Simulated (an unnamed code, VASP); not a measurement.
# AlH3 in two plane-wave programs, part 2 of 2

One calculation is typed for both programs; each brings its own data sets. How far apart do they land? The cell is taken from a series of runs on this material, whose earlier steps may have relaxed, scaled, displaced or heated it; both programs get it as it stands.

VASP 6.6.1 and the unnamed code.

So far: The starting structure; the unnamed code: single point, LDA; VASP: single point, LDA.

### 3. VASP: single point, LDA (continued)

Level of this step: LDA; plane waves and PAW (Al, H) (VASP).

Numbers of over 12 decimals in the logs are rounded to 6 here.

From OUTCAR (step 3):

```text
ion  position               nearest neighbor table
   1  0.625  0.125  0.125-   5 1.71   7 1.71  10 1.71  11 1.71  13 1.71  16 1.71   4 3.17   3 3.17
                             2 3.17   2 3.17   3 3.17   4 3.17
   2  0.125  0.625  0.125-   5 1.71   8 1.71   9 1.71  11 1.71  14 1.71  15 1.71   4 3.17   3 3.17
                             1 3.17   3 3.17   4 3.17   1 3.17
   3  0.125  0.125  0.625-   6 1.71   7 1.71   9 1.71  12 1.71  13 1.71  15 1.71   4 3.17   1 3.17
                             2 3.17   4 3.17   2 3.17   1 3.17
   4  0.125  0.125  0.125-   6 1.71   8 1.71  10 1.71  12 1.71  14 1.71  16 1.71   1 3.17   2 3.17
                             3 3.17   3 3.17   2 3.17   1 3.17
   5  0.805  0.805  0.195-   1 1.71   2 1.71
   6  0.195  0.195  0.805-   3 1.71   4 1.71
   7  0.805  0.195  0.805-   1 1.71   3 1.71
   8  0.195  0.805  0.195-   2 1.71   4 1.71
   9  0.195  0.805  0.805-   2 1.71   3 1.71
  10  0.805  0.195  0.195-   1 1.71   4 1.71
  11  0.445  0.445  0.055-   1 1.71   2 1.71
  12  0.055  0.055  0.445-   3 1.71   4 1.71
  13  0.445  0.055  0.445-   1 1.71   3 1.71
  14  0.055  0.445  0.055-   2 1.71   4 1.71
  15  0.055  0.445  0.445-   2 1.71   3 1.71
  16  0.445  0.055  0.055-   1 1.71   4 1.71

  LATTYP: Found a face centered cubic cell.
 ALAT       =     8.9787011000

 Subroutine GETGRP returns: Found 48 space group operations
 (whereof 24 operations were pure point group operations)

The static configuration has the point symmetry T_d .
 The point group associated with its full space group is O_h .

 Found      8 irreducible k-points:

   k-points           NKPTS =      8   k-points in BZ     NKDIM =      8   number of bands    NBANDS=     28

   dimension x,y,z NGX =    48 NGY =   48 NGZ =   48
   dimension x,y,z NGXF=    96 NGYF=   96 NGZF=   96

   ENCUT  =  500.0 eV  36.75 Ry    6.06 a.u.  11.58 11.58 11.58*2*pi/ulx,y,z

   NELECT =      24.0000    total number of electrons

 k-points in reciprocal lattice and weights: Automatic mesh
   0.00000000  0.00000000  0.00000000       0.016
   0.25000000  0.00000000  0.00000000       0.125
   0.50000000  0.00000000  0.00000000       0.062
   0.25000000  0.25000000  0.00000000       0.094
   0.50000000  0.25000000  0.00000000       0.375
  -0.25000000  0.25000000  0.00000000       0.188
   0.50000000  0.50000000  0.00000000       0.047
  -0.25000000  0.50000000  0.25000000       0.094

 average (electrostatic) potential at core
       1 -77.6446       2 -77.6446       3 -77.6446       4 -77.6446       5 -35.2598
       6 -35.2598       7 -35.2598       8 -35.2598       9 -35.2598      10 -35.2598
      11 -35.2598      12 -35.2598      13 -35.2598      14 -35.2598      15 -35.2598
      16 -35.2598

 E-fermi :   1.1410

 k-point     1 :       0.0000    0.0000    0.0000
  band No.  band energies     occupation
    ...
      8      -4.3103      2.00000
      9      -3.8555      2.00000
     10      -3.8555      2.00000
     11      -0.2798      2.00000
     12      -0.2798      2.00000
     13       2.7880      0.00000
     14       4.2371      0.00000
     15       4.2371      0.00000
     16       4.2371      0.00000
     17       6.3012      0.00000
    ...

 k-point     2 :       0.2500    0.0000    0.0000
  band No.  band energies     occupation
    ...
      8      -3.3890      2.00000
      9      -3.3890      2.00000
     10      -3.0890      2.00000
     11      -0.7704      2.00000
     12      -0.7704      2.00000
     13       3.3533      0.00000
     14       3.8256      0.00000
     15       4.6530      0.00000
     16       4.8065      0.00000
     17       4.8065      0.00000
    ...

 k-point     3 :       0.5000    0.0000    0.0000
  band No.  band energies     occupation
    ...
      8      -2.4738      2.00000
      9      -2.4738      2.00000
     10      -2.0611      2.00000
     11      -1.6443      2.00000
     12      -1.6443      2.00000
     13       2.9497      0.00000
     14       3.7331      0.00000
     15       4.7434      0.00000
     16       4.7434      0.00000
     17       4.8228      0.00000
    ...

  Total        0.0679054      0.0679054      0.0679054      0.0000000      0.0000000      0.0000000
  in kB        0.6012210      0.6012210      0.6012210      0.0000000      0.0000000      0.0000000
  external PRESSURE =       0.6012210 kB  Pullay stress =       0.0000000 kB

  energy-cutoff  :      500.00
  volume of cell :      180.96
      direct lattice vectors                 reciprocal lattice vectors
     0.000000000  4.489350550  4.489350550    -0.111374684  0.111374684  0.111374684
     4.489350550  0.000000000  4.489350550     0.111374684 -0.111374684  0.111374684
     4.489350550  4.489350550  0.000000000     0.111374684  0.111374684 -0.111374684

 POSITION                                       TOTAL-FORCE (eV/Angst)
 -----------------------------------------------------------------------------------
      1.12234      3.36701      3.36701         0.000000     -0.000000     -0.000000
      3.36701      1.12234      3.36701         0.000000     -0.000000     -0.000000
      3.36701      3.36701      1.12234         0.000000     -0.000000     -0.000000
      1.12234      1.12234      1.12234         0.000000     -0.000000     -0.000000
      4.48935      4.48935      7.22867         0.000000     -0.000000     -0.076349
      4.48935      4.48935      1.75003         0.000000     -0.000000      0.076349
      4.48935      7.22867      4.48935         0.000000     -0.076349     -0.000000
      4.48935      1.75003      4.48935         0.000000      0.076349     -0.000000
      7.22867      4.48935      4.48935        -0.076349     -0.000000     -0.000000
      1.75003      4.48935      4.48935         0.076349     -0.000000     -0.000000
      2.24468      2.24468      3.99471         0.000000     -0.000000      0.076349
      2.24468      2.24468      0.49464         0.000000     -0.000000     -0.076349
      2.24468      3.99471      2.24468         0.000000      0.076349     -0.000000
      2.24468      0.49464      2.24468         0.000000     -0.076349     -0.000000
      3.99471      2.24468      2.24468         0.076349     -0.000000     -0.000000
      0.49464      2.24468      2.24468        -0.076349     -0.000000     -0.000000
 -----------------------------------------------------------------------------------
    total drift:                               -0.000000     -0.000000      0.000000

  FREE ENERGIE OF THE ION-ELECTRON SYSTEM (eV)
  ---------------------------------------------------
  free  energy   TOTEN  =       -58.6095341286 eV

  energy  without entropy=      -58.6095341286  energy(sigma->0) =      -58.60953413

 total charge
# of ion       s       p       d       tot
------------------------------------------
    1        0.366   0.411   0.000   0.777
    2        0.366   0.411   0.000   0.777
    3        0.366   0.411   0.000   0.777
    4        0.366   0.411   0.000   0.777
    5        0.582   0.006   0.000   0.588
    6        0.582   0.006   0.000   0.588
    7        0.582   0.006   0.000   0.588
    8        0.582   0.006   0.000   0.588
    9        0.582   0.006   0.000   0.588
   10        0.582   0.006   0.000   0.588
   11        0.582   0.006   0.000   0.588
   12        0.582   0.006   0.000   0.588
   13        0.582   0.006   0.000   0.588
   14        0.582   0.006   0.000   0.588
   15        0.582   0.006   0.000   0.588
   16        0.582   0.006   0.000   0.588
--------------------------------------------------
tot          8.446   1.719   0.000  10.165

[... 3 further parts left out ...]
```

The gap is read on the k-mesh alone, so it is an upper bound where the band edges lie off the mesh.

### 4. Side by side

Known differences besides the potentials themselves: the cutoff is 420 eV in the unnamed code and 500 eV in VASP; VASP's log shows a relativistic correction to its local exchange, the unnamed code's none. Total energies have different zeros and are not compared.

Compared:

```tsv
quantity	unnamed code	VASP	difference
pressure (GPa)	0.17	0.06	+0.11
gap on the k mesh (eV)	2.848	2.842	+0.006
```

Forces on 8 of the 16 atoms, those with the largest forces and the largest differences (eV/Å; atoms numbered as in POSCAR):

```tsv
atom	unnamed code x, y, z	VASP x, y, z
H5	0.000, 0.000, -0.072	0.000, 0.000, -0.076
H6	0.000, 0.000, 0.072	0.000, 0.000, 0.076
H7	0.000, -0.072, 0.000	0.000, -0.076, 0.000
H8	0.000, 0.072, 0.000	0.000, 0.076, 0.000
H10	0.072, 0.000, 0.000	0.076, 0.000, 0.000
H11	0.000, 0.000, 0.072	0.000, 0.000, 0.076
H12	0.000, 0.000, -0.072	0.000, 0.000, -0.076
H13	0.000, 0.072, 0.000	0.000, 0.076, 0.000
```

The forces differ by 2.3 meV/Å r.m.s., which is 6.1 % of the r.m.s. force of 0.038 eV/Å (both taken over all components). A gap on the mesh is an upper bound, since the band edges may lie between its points.

### 5. Summary of results

| Item | Value |
| --- | --- |
| r.m.s. force difference (single point, LDA) | 2.3 meV/Å |

**Reading.** The r.m.s. force difference is 2.3 meV/Å (single point, LDA), within the 12 meV/Å picked in this series as the mark of a large difference. How closely two codes agree says nothing of how well the functional describes the real material.

Measured cost of the runs behind these results (LDA, AlH3, 16 atoms, k-mesh 4×4×4), on shared hosts:

| program | run | cutoff | hardware | wall time |
| --- | --- | --- | --- | --- |
| VASP | SCF | 500 eV | 4 MPI ranks of Intel Xeon 6975P-C (Granite Rapids) | not given |
| unnamed code | SCF and bands | 420 eV | 1 × NVIDIA H100 80GB HBM3 (shared by up to 6 runs) with 3 threads of AMD EPYC 7R13 (Zen 3) | 9 s |

[Lines on the potential files, build, host, timing and source positions are cut from VASP's logs without a mark.]

[Logs are printed without paths, hosts, clocks, repeated set-up lines and the standing remarks that a program may print on its own settings, such as how far it seeks lower states.]

[Hosts, paths, dates, database ids (printed as entryN), source tags and the programs' standing remarks are cut or masked in the printed files.]

[VASP runs that did not converge can be left out without a line of their own.]
